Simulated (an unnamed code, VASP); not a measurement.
**GaCo: VASP beside the unnamed code**

Wanted: the spread between two codes on one cell, functional and k mesh. The cell is taken from a series of runs on this material, whose earlier steps may have relaxed, scaled, displaced or heated it; both programs get it as it stands.

Calculated with the unnamed code; plane waves, with VASP 6.6.1 beside it; PBEsol.

**1. The starting structure**

It takes space group Pm-3m (No. 221, cubic). The conventional cell has a = 2.811 Å, b = 2.811 Å, c = 2.811 Å, α = 90.00°, β = 90.00°, γ = 90.00°. Nearest to Ga lie 8 Co at 2.43 Å. Co has 8 Ga at 2.43 Å nearest. Farther neighbours are not listed.

As a file:

```xyz
2
Lattice="2.8111 0.0000 0.0000 0.0000 2.8111 0.0000 0.0000 0.0000 2.8111" Properties=species:S:1:pos:R:3 pbc="T T T"
Ga    1.4056    1.4056    1.4056
Co    0.0000    0.0000    0.0000
```

**2. VASP: zone-centre phonons, PBEsol**

Second derivatives magnify differences that forces hide, and they need a tight electronic threshold.

Lines of VASP's logs that name or quote its potential files are left out.

INCAR

```
SYSTEM = GaCo
PREC = Accurate
ENCUT = 600
EDIFF = 1E-08
NELM = 120
ISMEAR = 1
SIGMA = 0.2
LREAL = .FALSE.
ALGO = Normal
GGA = PS
NBANDS = 17
LASPH = .TRUE.
LORBIT = 11
LWAVE = .FALSE.
LCHARG = .FALSE.
ISIF = 2
IBRION = 8
GGA_COMPAT = .FALSE.
KPAR = 2
```

POSCAR

```
GaCo
1.0
    2.8111324738      0.0000000000      0.0000000000
    0.0000000000      2.8111324738      0.0000000000
    0.0000000000      0.0000000000      2.8111324738
Ga Co
1 1
Direct
    0.5000000000      0.5000000000      0.5000000000
    0.0000000000      0.0000000000      0.0000000000
```

KPOINTS

```
Automatic mesh
0
Gamma
16 16 16
0 0 0
```

Potentials, in the order of the species: Ga_d and Co (PBE family, release 64).

On the command line:

```console
mpirun -np 2 vasp_std
```

Numbers of over 12 decimals in the logs are rounded to 6 here.

The program printed:

```text
[banner, memory and clock lines left out]
running    2 mpi-ranks, on    1 nodes
 distrk:  each k-point on    1 cores,    2 groups
 distr:  one band on    1 cores,    1 groups

 POSCAR found type information on POSCAR GaCo
 POSCAR found :  2 types and       2 ions
|                                                                             |
|               ----> ADVICE to this user running VASP <----                  |
|                                                                             |
|     You enforced a specific xc type in the INCAR file but a different       |
|     [... a line on the potential file left out ...]
|     I HOPE YOU KNOW WHAT YOU ARE DOING!                                     |
|                                                                             |

 LDA part: xc-table for (Slater+PW92), standard interpolation
 POSCAR, INCAR and KPOINTS ok, starting setup
 FFT: planning ... GRIDC
 FFT: planning ... GRID_SOFT
 FFT: planning ... GRID
 WAVECAR not read
 entering main loop
       N       E                     dE             d eps       ncg     rms          rms(c)
DAV:   1     0.101943110658E+03    0.10194E+03   -0.11603E+04  6146   0.257E+03
DAV:   2    -0.732340448156E+01   -0.10927E+03   -0.10546E+03  5734   0.343E+02
DAV:   3    -0.128862513073E+02   -0.55628E+01   -0.55248E+01  6430   0.797E+01
DAV:   4    -0.129703603690E+02   -0.84109E-01   -0.83997E-01  6956   0.917E+00
DAV:   5    -0.129731847541E+02   -0.28244E-02   -0.28242E-02  7307   0.151E+00    0.110E+01
DAV:   6    -0.138280692639E+02   -0.85488E+00   -0.22346E+01  6052   0.609E+01    0.111E+01
DAV:   7    -0.118058116413E+02    0.20223E+01   -0.86021E+00  5800   0.454E+01    0.199E+00
DAV:   8    -0.117653679477E+02    0.40444E-01   -0.19815E-01  6995   0.475E+00    0.580E-01
DAV:   9    -0.117586422858E+02    0.67257E-02   -0.11422E-02  7979   0.158E+00    0.107E-01
DAV:  10    -0.117582408501E+02    0.40144E-03   -0.35469E-04  7421   0.258E-01    0.556E-02
DAV:  11    -0.117582319103E+02    0.89398E-05   -0.29466E-05  6908   0.862E-02    0.691E-03
DAV:  12    -0.117582320040E+02   -0.93748E-07   -0.17030E-06  7457   0.186E-02    0.117E-03
DAV:  13    -0.117582319823E+02    0.21696E-07   -0.87990E-08  7375   0.268E-03    0.512E-04
DAV:  14    -0.117582319463E+02    0.36016E-07   -0.38688E-09  3538   0.917E-04    0.173E-04
DAV:  15    -0.117582319533E+02   -0.69649E-08   -0.81117E-10  3072   0.311E-04
   1 F= -.11758232E+02 E0= -.11758128E+02  d E =-.313251E-03
 Linear response reoptimize wavefunctions to high precision
DAV:   1    -0.117582319541E+02   -0.78808E-09   -0.13219E-10  3161   0.131E-04
DAV:   2    -0.117582319541E+02    0.45475E-11   -0.40673E-11  2967   0.609E-05
 Linear response DOF=           2
 Linear response progress:
  Degree of freedom:   1/  2
       N       E                     dE             d eps       ncg     rms          rms(c)
RMM:   1    -0.158790081764E+00   -0.15879E+00    0.25191E-01 16419   0.996E+00
RMM:   2    -0.159908527104E+00   -0.11184E-02   -0.23649E-02 26259   0.133E+00    0.544E-02
RMM:   3    -0.160044927866E+00   -0.13640E-03   -0.20488E-03 26486   0.371E-01    0.307E-02
RMM:   4    -0.160013051175E+00    0.31877E-04   -0.31826E-04 27588   0.131E-01    0.480E-03
RMM:   5    -0.159983510551E+00    0.29541E-04   -0.46698E-05 29247   0.448E-02    0.211E-03
RMM:   6    -0.159966368290E+00    0.17142E-04   -0.98850E-06 29738   0.175E-02    0.575E-04
RMM:   7    -0.159966838746E+00   -0.47046E-06   -0.24945E-06 28090   0.750E-03    0.391E-04
RMM:   8    -0.159968827207E+00   -0.19885E-05   -0.68002E-07 29520   0.347E-03    0.181E-04
RMM:   9    -0.159967613992E+00    0.12132E-05   -0.19568E-07 30151   0.167E-03    0.411E-05
RMM:  10    -0.159967248636E+00    0.36536E-06   -0.65404E-08 30999   0.857E-04    0.166E-05
RMM:  11    -0.159967062385E+00    0.18625E-06   -0.24003E-08 31173   0.476E-04    0.438E-06
RMM:  12    -0.159966999631E+00    0.62755E-07   -0.13080E-08 31691   0.290E-04    0.259E-06
RMM:  13    -0.159967017485E+00   -0.17855E-07   -0.91265E-09 30396   0.196E-04    0.102E-06
RMM:  14    -0.159967002334E+00    0.15152E-07   -0.77860E-09 29608   0.147E-04    0.446E-07
RMM:  15    -0.159967010493E+00   -0.81595E-08   -0.75005E-09 24651   0.120E-04    0.741E-07
 first order change of Fermi-energy   0.28772E-04
 force on displaced ion       1 direction 1 :  -7.984  -0.000   0.000
 Linear response progress:
  Degree of freedom:   2/  2
       N       E                     dE             d eps       ncg     rms          rms(c)
RMM:   1    -0.167950844192E+00   -0.16795E+00   -0.10346E-01 23762   0.247E+00
RMM:   2    -0.167872381556E+00    0.78463E-04   -0.48452E-03 26351   0.537E-01    0.134E-01
RMM:   3    -0.167846253193E+00    0.26128E-04   -0.36039E-04 26937   0.152E-01    0.804E-02
RMM:   4    -0.168118572446E+00   -0.27232E-03   -0.15615E-04 27483   0.956E-02    0.716E-03
RMM:   5    -0.168113410443E+00    0.51620E-05   -0.87103E-06 29331   0.259E-02    0.532E-03
RMM:   6    -0.168107781948E+00    0.56285E-05   -0.94046E-07 26404   0.974E-03    0.337E-03
RMM:   7    -0.168084447246E+00    0.23335E-04   -0.20863E-07 28134   0.423E-03    0.257E-04
RMM:   8    -0.168086514755E+00   -0.20675E-05   -0.37776E-08 29002   0.134E-03    0.142E-04
RMM:   9    -0.168084947302E+00    0.15675E-05   -0.20443E-08 29817   0.526E-04    0.360E-05
RMM:  10    -0.168084372980E+00    0.57432E-06   -0.17316E-08 30200   0.242E-04    0.213E-05
RMM:  11    -0.168084515198E+00   -0.14222E-06   -0.16881E-08 29683   0.153E-04    0.568E-06
RMM:  12    -0.168084520870E+00   -0.56718E-08   -0.16610E-08 30785   0.108E-04    0.528E-06
 first order change of Fermi-energy   0.28075E-02
 force on displaced ion       2 direction 1 :  -7.985   0.000   0.000
 Linear response finished
```

Hardware: 2 MPI ranks of Intel Xeon Platinum 8481C at 2.70GHz (Sapphire Rapids), shared host.

From OUTCAR (step 2):

```text
ion  position               nearest neighbor table
   1  0.500  0.500  0.500-   2 2.43   2 2.43   2 2.43   2 2.43   2 2.43   2 2.43   2 2.43   2 2.43

  LATTYP: Found a simple cubic cell.
 ALAT       =     2.8111324738

 Subroutine GETGRP returns: Found 48 space group operations
 (whereof 48 operations were pure point group operations)

The static configuration has the point symmetry O_h .

 Found    165 irreducible k-points:

   k-points           NKPTS =    165   k-points in BZ     NKDIM =    165   number of bands    NBANDS=     17

   dimension x,y,z NGX =    24 NGY =   24 NGZ =   24
   dimension x,y,z NGXF=    48 NGYF=   48 NGZF=   48

   ENCUT  =  600.0 eV  44.10 Ry    6.64 a.u.   5.61  5.61  5.61*2*pi/ulx,y,z

   NELECT =      22.0000    total number of electrons

 k-points in reciprocal lattice and weights: Automatic mesh
   0.00000000  0.00000000  0.00000000       0.000
   0.06250000  0.00000000  0.00000000       0.001
   0.12500000  0.00000000  0.00000000       0.001
   0.18750000  0.00000000  0.00000000       0.001
   0.25000000  0.00000000  0.00000000       0.001
   0.31250000  0.00000000  0.00000000       0.001
   0.37500000  0.00000000  0.00000000       0.001
   0.43750000  0.00000000  0.00000000       0.001
   0.50000000  0.00000000  0.00000000       0.001
[...]
0.50000000  0.50000000  0.43750000       0.001
   0.50000000  0.50000000  0.50000000       0.000

 average (electrostatic) potential at core
       1 -59.6099       2 -77.5529

  Total        0.9266613      0.9266613      0.9266613      0.0000000      0.0000000      0.0000000
  in kB       66.8324977     66.8324977     66.8324977      0.0000000      0.0000000      0.0000000
  external PRESSURE =      66.8324977 kB  Pullay stress =       0.0000000 kB

  energy-cutoff  :      600.00
  volume of cell :       22.21
      direct lattice vectors                 reciprocal lattice vectors
     2.811132474  0.000000000  0.000000000     0.355728522  0.000000000  0.000000000
     0.000000000  2.811132474  0.000000000     0.000000000  0.355728522  0.000000000
     0.000000000  0.000000000  2.811132474     0.000000000  0.000000000  0.355728522

 POSITION                                       TOTAL-FORCE (eV/Angst)
 -----------------------------------------------------------------------------------
      1.40557      1.40557      1.40557         0.000000      0.000000      0.000000
      0.00000      0.00000      0.00000         0.000000      0.000000      0.000000
 -----------------------------------------------------------------------------------
    total drift:                                0.000000      0.000000     -0.000000

 Eigenvectors and eigenvalues of the dynamical matrix
 ----------------------------------------------------

   1 f  =    7.816558 THz    49.112881 2PiTHz  260.732304 cm-1    32.326671 meV
             X         Y         Z           dx          dy          dz
      1.405566  1.405566  1.405566     0.000000   -0.676781   -0.000000
      0.000000  0.000000  0.000000     0.000000    0.736185    0.000000

   2 f  =    7.816558 THz    49.112881 2PiTHz  260.732304 cm-1    32.326671 meV
             X         Y         Z           dx          dy          dz
      1.405566  1.405566  1.405566     0.676781   -0.000000   -0.000000
      0.000000  0.000000  0.000000    -0.736185    0.000000    0.000000

   3 f  =    7.816558 THz    49.112881 2PiTHz  260.732304 cm-1    32.326671 meV
             X         Y         Z           dx          dy          dz
      1.405566  1.405566  1.405566    -0.000000    0.000000   -0.676781
      0.000000  0.000000  0.000000     0.000000    0.000000    0.736185

   4 f/i=    0.000270 THz     0.001697 2PiTHz    0.009008 cm-1     0.001117 meV
             X         Y         Z           dx          dy          dz
      1.405566  1.405566  1.405566     0.736185    0.000000   -0.000000
      0.000000  0.000000  0.000000     0.676781    0.000000    0.000000

   5 f/i=    0.000270 THz     0.001697 2PiTHz    0.009008 cm-1     0.001117 meV
             X         Y         Z           dx          dy          dz
      1.405566  1.405566  1.405566     0.000000   -0.736185   -0.000000
      0.000000  0.000000  0.000000     0.000000   -0.676781    0.000000

   6 f/i=    0.000270 THz     0.001697 2PiTHz    0.009008 cm-1     0.001117 meV
             X         Y         Z           dx          dy          dz
      1.405566  1.405566  1.405566    -0.000000    0.000000   -0.736185
      0.000000  0.000000  0.000000     0.000000    0.000000   -0.676781

 ELASTIC MODULI CONTR FROM IONIC RELAXATION (kBar)
 Direction    XX          YY          ZZ          XY          YZ          ZX
 --------------------------------------------------------------------------------
 XX           0.0000      0.0000      0.0000      0.0000      0.0000      0.0000
 YY           0.0000      0.0000      0.0000      0.0000      0.0000      0.0000
 ZZ           0.0000      0.0000      0.0000      0.0000      0.0000      0.0000
 XY           0.0000      0.0000      0.0000      0.0000      0.0000      0.0000
 YZ           0.0000      0.0000      0.0000      0.0000      0.0000      0.0000
 ZX           0.0000      0.0000      0.0000      0.0000      0.0000      0.0000
 --------------------------------------------------------------------------------
```

This run has no spin polarisation, so a moment on Co, if there is one, isn't seen.

[end of part 1 of 2]

[Lines on the potential files, build, host, timing and source positions are cut from VASP's logs without a mark.]

[Logs are printed without paths, hosts, clocks, repeated set-up lines and the standing remarks that a program may print on its own settings, such as how far it seeks lower states.]

[Hosts, paths, dates, database ids (printed as entryN), source tags and the programs' standing remarks are cut or masked in the printed files.]

[VASP runs that did not converge can be left out without a line of their own.]
